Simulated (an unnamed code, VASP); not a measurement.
# Ca2Se3O8 (P-1): VASP beside the unnamed code, part 2 of 3

Aim: how closely do two programs agree when they are given the same cell, functional and k mesh? Of the first pair: The structure shown is the start of the unnamed-code relaxation below; VASP solves that cell, so the two are compared at the walk's first step.

VASP 6.6.1 and the unnamed code.

So far: The starting structure; the unnamed code: relaxation, r2SCAN.

**3. VASP: single point, r2SCAN, start cell, pair 1**

Level of this step: r2SCAN; plane waves and PAW (Ca_sv, Se, O) (VASP).

The same cell, functional, mesh and smearing now go to VASP, with its own data sets.

Lines of VASP's logs that name or quote its potential files are left out.

Contents of INCAR:

```
SYSTEM = Ca2Se3O8
PREC = Accurate
ENCUT = 580
EDIFF = 1E-06
NELM = 120
ISMEAR = -1
SIGMA = 0.01
LREAL = .FALSE.
ALGO = Normal
METAGGA = R2SCAN
LASPH = .TRUE.
NBANDS = 104
LORBIT = 11
LWAVE = .FALSE.
LCHARG = .FALSE.
ISIF = 2
GGA_COMPAT = .FALSE.
EFERMI = MIDGAP
LMIXTAU = .TRUE.
KPAR = 4
```

Contents of POSCAR:

```
Ca2Se3O8
1.0
    5.5244770000      0.0000000000      0.0000000000
   -1.0343070000      8.1745130000      0.0000000000
   -0.9121400000     -0.5154630000      8.6644360000
Ca Se O
4 6 16
Direct
    0.2918076963      0.1606191822      0.9613407612
    0.7081923037      0.8393808178      0.0386592388
    0.2420737661      0.9557593689      0.3473719467
    0.7579262339      0.0442406311      0.6526280533
    0.8233538779      0.1916126650      0.2388555931
    0.1766461221      0.8083873350      0.7611444069
    0.2262702192      0.5562693008      0.1831181510
    0.7737297808      0.4437306992      0.8168818490
    0.2742597650      0.3237740258      0.5776980752
    0.7257402350      0.6762259742      0.4223019248
    0.5484901888      0.8144332418      0.4793983705
    0.4515098112      0.1855667582      0.5206016295
    0.8678698656      0.7660316422      0.2806013571
    0.1321301344      0.2339683578      0.7193986429
    0.4950925654      0.4784268223      0.6878064539
    0.5049074346      0.5215731778      0.3121935461
    0.6825225338      0.2535906818      0.8694267578
    0.3174774662      0.7464093182      0.1305732422
    0.7480886514      0.5726401231      0.9630082674
    0.2519113486      0.4273598769      0.0369917326
    0.0873217074      0.8710927421      0.5838478119
    0.9126782926      0.1289072579      0.4161521881
    0.4523001333      0.9264065956      0.8209061732
    0.5476998667      0.0735934044      0.1790938268
    0.9909812822      0.9171911280      0.8603707731
    0.0090187178      0.0828088720      0.1396292269
```

Contents of KPOINTS:

```
Automatic mesh
0
Gamma
5 4 3
0 0 0
```

Potentials, in the order of the species: Ca_sv, Se and O (PBE family, release 64).

Launch:

```bash
mpirun -np 4 vasp_std
```

Numbers of over 12 decimals in the logs are rounded to 6 here.

The program printed:

```text
[banner, memory and clock lines left out]
running    4 mpi-ranks, on    1 nodes
 distrk:  each k-point on    1 cores,    4 groups
 distr:  one band on    1 cores,    1 groups

 POSCAR found type information on POSCAR CaSeO
 POSCAR found :  3 types and      26 ions
|                                                                             |
|               ----> ADVICE to this user running VASP <----                  |
|                                                                             |
|     You have a (more or less) 'large supercell' and for larger cells it     |
|     might be more efficient to use real-space projection operators.         |
|     Therefore, try LREAL= Auto in the INCAR file.                           |
|     Mind: For very accurate calculation, you might also keep the            |
|     reciprocal projection scheme (i.e. LREAL=.FALSE.).                      |
|                                                                             |

|                                                                             |
|               ----> ADVICE to this user running VASP <----                  |
|                                                                             |
|     You enforced a specific xc type in the INCAR file but a different       |
|     [... a line on the potential file left out ...]
|     I HOPE YOU KNOW WHAT YOU ARE DOING!                                     |
|                                                                             |

 LDA part: xc-table for (None), standard interpolation
 POSCAR, INCAR and KPOINTS ok, starting setup
 FFT: planning ... GRIDC
 FFT: planning ... GRID_SOFT
 FFT: planning ... GRID
 WAVECAR not read
 entering main loop
       N       E                     dE             d eps       ncg     rms          rms(c)
DAV:   1     0.160061446716E+04    0.16006E+04   -0.95421E+04  6448   0.176E+03
DAV:   2    -0.154041803307E+03   -0.17547E+04   -0.17053E+04  7928   0.441E+02
DAV:   3    -0.327110965010E+03   -0.17307E+03   -0.17214E+03  7976   0.140E+02
DAV:   4    -0.334703885532E+03   -0.75929E+01   -0.75715E+01 10176   0.265E+01
DAV:   5    -0.335343717369E+03   -0.63983E+00   -0.63956E+00 11496   0.496E+00    0.424E+01
DAV:   6    -0.279351264059E+03    0.55992E+02   -0.10557E+02  7704   0.328E+01    0.218E+01
DAV:   7    -0.255471148963E+03    0.23880E+02   -0.18236E+01  7848   0.142E+01    0.835E+00
DAV:   8    -0.269971889844E+03   -0.14501E+02   -0.58567E+00  7280   0.102E+01    0.392E+00
DAV:   9    -0.250388323364E+03    0.19584E+02   -0.56501E+00  7264   0.834E+00    0.223E+00
DAV:  10    -0.254374555378E+03   -0.39862E+01   -0.15178E+00  7560   0.475E+00    0.921E-01
DAV:  11    -0.255169215015E+03   -0.79466E+00   -0.22560E-01  8192   0.183E+00    0.680E-01
DAV:  12    -0.255523827614E+03   -0.35461E+00   -0.13930E-01  7008   0.187E+00    0.266E-01
DAV:  13    -0.255469635405E+03    0.54192E-01   -0.47090E-02  7528   0.108E+00    0.167E-01
DAV:  14    -0.255519850853E+03   -0.50215E-01   -0.13608E-02  7112   0.576E-01    0.755E-02
DAV:  15    -0.255530311770E+03   -0.10461E-01   -0.15574E-02  6944   0.684E-01    0.351E-02
DAV:  16    -0.255535548564E+03   -0.52368E-02   -0.21939E-03  6960   0.243E-01    0.201E-02
DAV:  17    -0.255535529576E+03    0.18989E-04   -0.41460E-04  8072   0.983E-02    0.157E-02
DAV:  18    -0.255535767909E+03   -0.23833E-03   -0.17733E-04  7040   0.723E-02    0.796E-03
DAV:  19    -0.255535775479E+03   -0.75695E-05   -0.44122E-05  7016   0.345E-02    0.429E-03
DAV:  20    -0.255535809909E+03   -0.34430E-04   -0.18656E-05  7016   0.247E-02    0.160E-03
DAV:  21    -0.255535804777E+03    0.51324E-05   -0.24500E-06  5312   0.854E-03    0.106E-03
DAV:  22    -0.255535810283E+03   -0.55063E-05   -0.19922E-06  4528   0.704E-03    0.496E-04
DAV:  23    -0.255535810364E+03   -0.80645E-07   -0.22999E-07  3968   0.236E-03
   1 F= -.25553581E+03 E0= -.25553581E+03  d E =0.000000E+00
```

OUTCAR, selected parts (step 3):

```text
ion  position               nearest neighbor table
   1  0.292  0.161  0.961-  20 2.31  14 2.34  26 2.37  17 2.43  24 2.44  25 2.50  23 2.54
   2  0.708  0.839  0.039-  19 2.31  13 2.34  25 2.37  18 2.43  23 2.44  26 2.50  24 2.54
   3  0.242  0.956  0.347-  11 2.40  21 2.41  13 2.43  12 2.46  26 2.46  24 2.49  22 2.55
   4  0.758  0.044  0.653-  12 2.40  22 2.41  14 2.43  11 2.46  25 2.46  23 2.49  21 2.55
   5  0.823  0.192  0.239-  22 1.70  26 1.72  24 1.72
   6  0.177  0.808  0.761-  21 1.70  25 1.72  23 1.72
   7  0.226  0.556  0.183-  20 1.65  18 1.68  16 1.87
   8  0.774  0.444  0.817-  19 1.65  17 1.68  15 1.87
   9  0.274  0.324  0.578-  14 1.68  12 1.68  15 1.81
  10  0.726  0.676  0.422-  13 1.68  11 1.68  16 1.81
  11  0.548  0.814  0.479-  10 1.68   3 2.40   4 2.46
  12  0.452  0.186  0.521-   9 1.68   4 2.40   3 2.46
  13  0.868  0.766  0.281-  10 1.68   2 2.34   3 2.43
  14  0.132  0.234  0.719-   9 1.68   1 2.34   4 2.43
  15  0.495  0.478  0.688-   9 1.81   8 1.87
  16  0.505  0.522  0.312-  10 1.81   7 1.87
  17  0.683  0.254  0.869-   8 1.68   1 2.43
  18  0.317  0.746  0.131-   7 1.68   2 2.43
  19  0.748  0.573  0.963-   8 1.65   2 2.31
  20  0.252  0.427  0.037-   7 1.65   1 2.31
  21  0.087  0.871  0.584-   6 1.70   3 2.41   4 2.55
  22  0.913  0.129  0.416-   5 1.70   4 2.41   3 2.55
  23  0.452  0.926  0.821-   6 1.72   2 2.44   4 2.49   1 2.54
  24  0.548  0.074  0.179-   5 1.72   1 2.44   3 2.49   2 2.54
  25  0.991  0.917  0.860-   6 1.72   2 2.37   4 2.46   1 2.50
  26  0.009  0.083  0.140-   5 1.72   1 2.37   3 2.46   2 2.50

  LATTYP: Found a triclinic cell.
 ALAT       =     9.3265368394
 B/A-ratio  =     1.7617636504
 C/A-ratio  =     2.4860372217
 COS(alpha) =     0.0020919472
 COS(beta)  =     0.6129314834
 COS(gamma) =     0.7837049035

 Subroutine GETGRP returns: Found  2 space group operations
 (whereof  2 operations were pure point group operations)

The static configuration has the point symmetry S_2 .

 Found     31 irreducible k-points:

   k-points           NKPTS =     31   k-points in BZ     NKDIM =     31   number of bands    NBANDS=    104

   dimension x,y,z NGX =    48 NGY =   70 NGZ =   70
   dimension x,y,z NGXF=    96 NGYF=  140 NGZF=  140

   ENCUT  =  580.0 eV  42.63 Ry    6.53 a.u.  10.85 16.18 17.14*2*pi/ulx,y,z

   NELECT =     172.0000    total number of electrons

 k-points in reciprocal lattice and weights: Automatic mesh
   0.00000000  0.00000000  0.00000000       0.017
   0.20000000  0.00000000  0.00000000       0.033
   0.40000000  0.00000000  0.00000000       0.033
   0.00000000  0.25000000  0.00000000       0.033
   0.20000000  0.25000000  0.00000000       0.033
   0.40000000  0.25000000  0.00000000       0.033
  -0.40000000  0.25000000 -0.00000000       0.033
  -0.20000000  0.25000000 -0.00000000       0.033
   0.00000000  0.50000000  0.00000000       0.017
[...]
-0.40000000 -0.25000000  0.33333333       0.033
  -0.20000000 -0.25000000  0.33333333       0.033

 average (electrostatic) potential at core
       1 -49.1468       2 -49.1468       3 -49.2683       4 -49.2683       5 -62.6705
       6 -62.6705       7 -62.7483       8 -62.7483       9 -62.8793      10 -62.8793
      11 -76.3376      12 -76.3376      13 -76.3087      14 -76.3087      15 -77.1660
      16 -77.1660      17 -76.3463      18 -76.3463      19 -76.2475      20 -76.2475
      21 -76.1549      22 -76.1549      23 -76.3378      24 -76.3378      25 -76.2000
      26 -76.2000

 E-fermi :   3.0487

 k-point     1 :       0.0000    0.0000    0.0000
  band No.  band energies     occupation
    ...
     82       0.5088      2.00000
     83       0.5134      2.00000
     84       0.8437      2.00000
     85       0.8779      2.00000
     86       1.0874      2.00000
     87       4.9962      0.00000
     88       5.6841      0.00000
     89       5.9911      0.00000
     90       6.1660      0.00000
     91       6.1899      0.00000
    ...

 k-point     2 :       0.2000    0.0000    0.0000
  band No.  band energies     occupation
    ...
     82       0.4746      2.00000
     83       0.5463      2.00000
     84       0.7809      2.00000
     85       0.9082      2.00000
     86       1.0537      2.00000
     87       5.1297      0.00000
     88       5.6571      0.00000
     89       5.9361      0.00000
     90       6.1132      0.00000
     91       6.4071      0.00000
    ...

 k-point     3 :       0.4000    0.0000    0.0000
  band No.  band energies     occupation
    ...
     82       0.4061      2.00000
     83       0.5342      2.00000
     84       0.7129      2.00000
     85       0.9380      2.00000
     86       0.9992      2.00000
     87       5.2814      0.00000
     88       5.5635      0.00000
     89       6.1109      0.00000
     90       6.2243      0.00000
     91       6.4066      0.00000
    ...

  Total        0.1255051      0.1506436      0.1287007     -0.0637695      0.0261940     -0.0365148
  in kB        0.5139001      0.6168335      0.5269849     -0.2611141      0.1072552     -0.1495153
  external PRESSURE =       0.5525728 kB  Pullay stress =       0.0000000 kB

  energy-cutoff  :      580.00
  volume of cell :      391.29
      direct lattice vectors                 reciprocal lattice vectors
     5.524477000  0.000000000  0.000000000     0.181012610  0.022903213  0.020418479
    -1.034307000  8.174513000  0.000000000     0.000000000  0.122331447  0.007277719
    -0.912140000 -0.515463000  8.664436000     0.000000000  0.000000000  0.115414321

 POSITION                                       TOTAL-FORCE (eV/Angst)
 -----------------------------------------------------------------------------------
      0.56908      0.81745      8.32948         0.001707     -0.006372      0.001864
      3.00895      6.84160      0.33496        -0.001707      0.006372     -0.001864
      0.03193      7.63381      3.00978         0.000208      0.001167     -0.001572
      3.54610      0.02524      5.65465        -0.000208     -0.001167      0.001572
      4.13254      1.44322      2.06955         0.003929      0.020809      0.004760
     -0.55451      6.21583      6.59489        -0.003929     -0.020809     -0.004760
      0.50764      4.45284      1.58662        -0.010185      0.005448      0.018194
      3.07039      3.20621      7.07782         0.010185     -0.005448     -0.018194
      0.65332      2.34891      5.00543        -0.004534      0.019294      0.002703
      2.92471      5.31014      3.65901         0.004534     -0.019294     -0.002703
      1.75047      6.41048      4.15372        -0.002842      0.004789      0.004313
      1.82756      1.24857      4.51072         0.002842     -0.004789     -0.004313
      3.74627      6.11730      2.43125         0.013553     -0.002800     -0.002206
     -0.16824      1.54175      6.23318        -0.013553      0.002800      0.002206
      1.61291      3.55637      5.95946        -0.001655      0.000878      0.001838
      1.96512      4.10268      2.70498         0.001655     -0.000878     -0.001838
      2.71525      1.62482      7.53309        -0.003793     -0.007336      0.001138
      0.86278      6.03423      1.13134         0.003793      0.007336     -0.001138
      2.66211      4.18466      8.34392        -0.002496      0.009443      0.018906
      0.91592      3.47439      0.32051         0.002496     -0.009443     -0.018906
     -0.95112      6.81981      5.05871        -0.006081     -0.002599     -0.000862
      4.52915      0.83924      3.60572         0.006081      0.002599      0.000862
      0.79175      7.14978      7.11269         0.005364     -0.002182      0.003607
      2.78628      0.50927      1.55175        -0.005364      0.002182     -0.003607
      3.74122      7.05410      7.45463        -0.003377      0.003999      0.003956
     -0.16319      0.60495      1.20981         0.003377     -0.003999     -0.003956
 -----------------------------------------------------------------------------------
    total drift:                                0.000000     -0.000001      0.000000

  FREE ENERGIE OF THE ION-ELECTRON SYSTEM (eV)
  ---------------------------------------------------
  free  energy   TOTEN  =      -255.5358103637 eV

  energy  without entropy=     -255.5358103637  energy(sigma->0) =     -255.53581036

 total charge
# of ion       s       p       d       tot
------------------------------------------
    1        2.021   5.870   0.208   8.100
    2        2.021   5.870   0.208   8.100
    3        2.019   5.865   0.195   8.079
    4        2.019   5.865   0.195   8.079
    5        1.475   2.053   0.388   3.916
    6        1.475   2.053   0.388   3.916
    7        1.493   2.023   0.377   3.893
    8        1.493   2.023   0.377   3.893
    9        1.492   2.002   0.377   3.871
   10        1.492   2.002   0.377   3.871
   11        1.580   3.495   0.000   5.075
   12        1.580   3.495   0.000   5.075
   13        1.581   3.511   0.000   5.092
   14        1.581   3.511   0.000   5.092
   15        1.592   3.445   0.000   5.037
   16        1.592   3.445   0.000   5.037
   17        1.582   3.477   0.000   5.060
   18        1.582   3.477   0.000   5.060
   19        1.586   3.481   0.000   5.067
   20        1.586   3.481   0.000   5.067
   21        1.582   3.491   0.000   5.073
   22        1.582   3.491   0.000   5.073
   23        1.577   3.497   0.000   5.074
   24        1.577   3.497   0.000   5.074
   25        1.578   3.513   0.000   5.091
   26        1.578   3.513   0.000   5.091
--------------------------------------------------
tot         42.316  91.449   3.091 136.856

[... 3 further parts left out ...]
```

The run ends at a pressure of 0.06 GPa, with forces up to 0.022 eV/Å.

**4. Side by side**

Known differences besides the potentials themselves: VASP keeps PBE cores, the unnamed code makes them for the functional; the data sets hold 232 valence electrons in the unnamed code (on its PAW soft_1 files) and 172 in VASP; the cutoff is 500 eV in the unnamed code and 580 eV in VASP; in our runs with r2SCAN, forces from VASP's data set Ca_sv part from the unnamed code's all-electron ones, so neither program is the reference here. Total energies have different zeros and are not compared.

The largest component of a force difference here is 357 meV/Å.

**5. The unnamed code: relaxation, r2SCAN**

This run makes the geometry at which the two programs are then compared.

The structure compared here is the end of the unnamed-code relaxation.

This is the run of step 2 again, met here at its other cell.

(Part 2 of 3 ends here.)

[Lines on the potential files, build, host, timing and source positions are cut from VASP's logs without a mark.]

[Logs are printed without paths, hosts, clocks, repeated set-up lines and the standing remarks that a program may print on its own settings, such as how far it seeks lower states.]

[Hosts, paths, dates, database ids (printed as entryN), source tags and the programs' standing remarks are cut or masked in the printed files.]

[VASP runs that did not converge can be left out without a line of their own.]
